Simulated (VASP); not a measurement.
SrMg3:

```xyz
4
Lattice="3.4819 0.0000 0.0000 0.0000 5.4448 0.0000 0.0000 0.0000 6.3034" Properties=species:S:1:pos:R:3 pbc="T T T"
Sr    1.7410    0.0000    1.0195
Mg    1.7410    2.7224    5.0966
Mg    0.0000    2.7224    2.3536
Mg    0.0000    0.0000    4.1371
```

The cell comes from a database or a generator and needn't be the stable form of this composition.

* Program: VASP 6.6.1
* Task: relaxation of cell and atoms
* Functional: PBE
* Potentials or basis: VASP PAW PBE potentials, release 64 (Sr_sv, Mg_pv)
* Cutoff: 600 eV
* k mesh: 6 × 4 × 3
* Occupations: fermi-dirac, width 0.05 eV
* Spin: no spin polarisation

At the start: pressure -0.1 GPa; volume 29.88 Å³/atom.

Where does the relaxation end?

Over 12 steps the energy falls by 8.1 meV/atom and the volume is 30.18 Å³/atom (+1.0 %); space group Pmm2 (No. 25, to 0.05 Å).

The path:
```
step  energy change (eV)  largest force (eV/Å)  pressure (GPa)  volume (Å³)
   1              0.0000                0.0879           -0.06       119.50
   2             -0.0100                0.0678            0.01       119.30
   3             -0.0236                0.1110            0.28       118.62
   4             -0.0237                0.1052            0.25       118.67
   5             -0.0262                0.1056            0.05       119.88
   6             -0.0271                0.1070           -0.16       121.12
   7             -0.0293                0.0851           -0.12       121.05
   8             -0.0318                0.0526            0.04       120.84
   9             -0.0319                0.0505            0.02       120.86
  10             -0.0324                0.0242           -0.02       121.04
  11             -0.0325                0.0133           -0.04       121.15
  12             -0.0325                0.0033            0.04       120.73
```

Final structure:
```
Sr Mg
1.0
     3.66326    0.00000    0.00000
     0.00000    5.27595    0.00000
     0.00000    0.00000    6.24671
Sr Mg
1 3
Direct
  0.50000 0.00000 0.16486
  0.50000 0.50000 0.79452
  0.00000 0.50000 0.37919
  0.00000 0.00000 0.66143
```

The PBE cell relaxation behind this (4 atoms in its input) took 15 min of wall time on one MPI rank of Intel Xeon Platinum 8259CL (Skylake/Cascade Lake). Launch command: `mpirun -np 1 vasp_std > vasp.out`. The host was shared with other jobs.
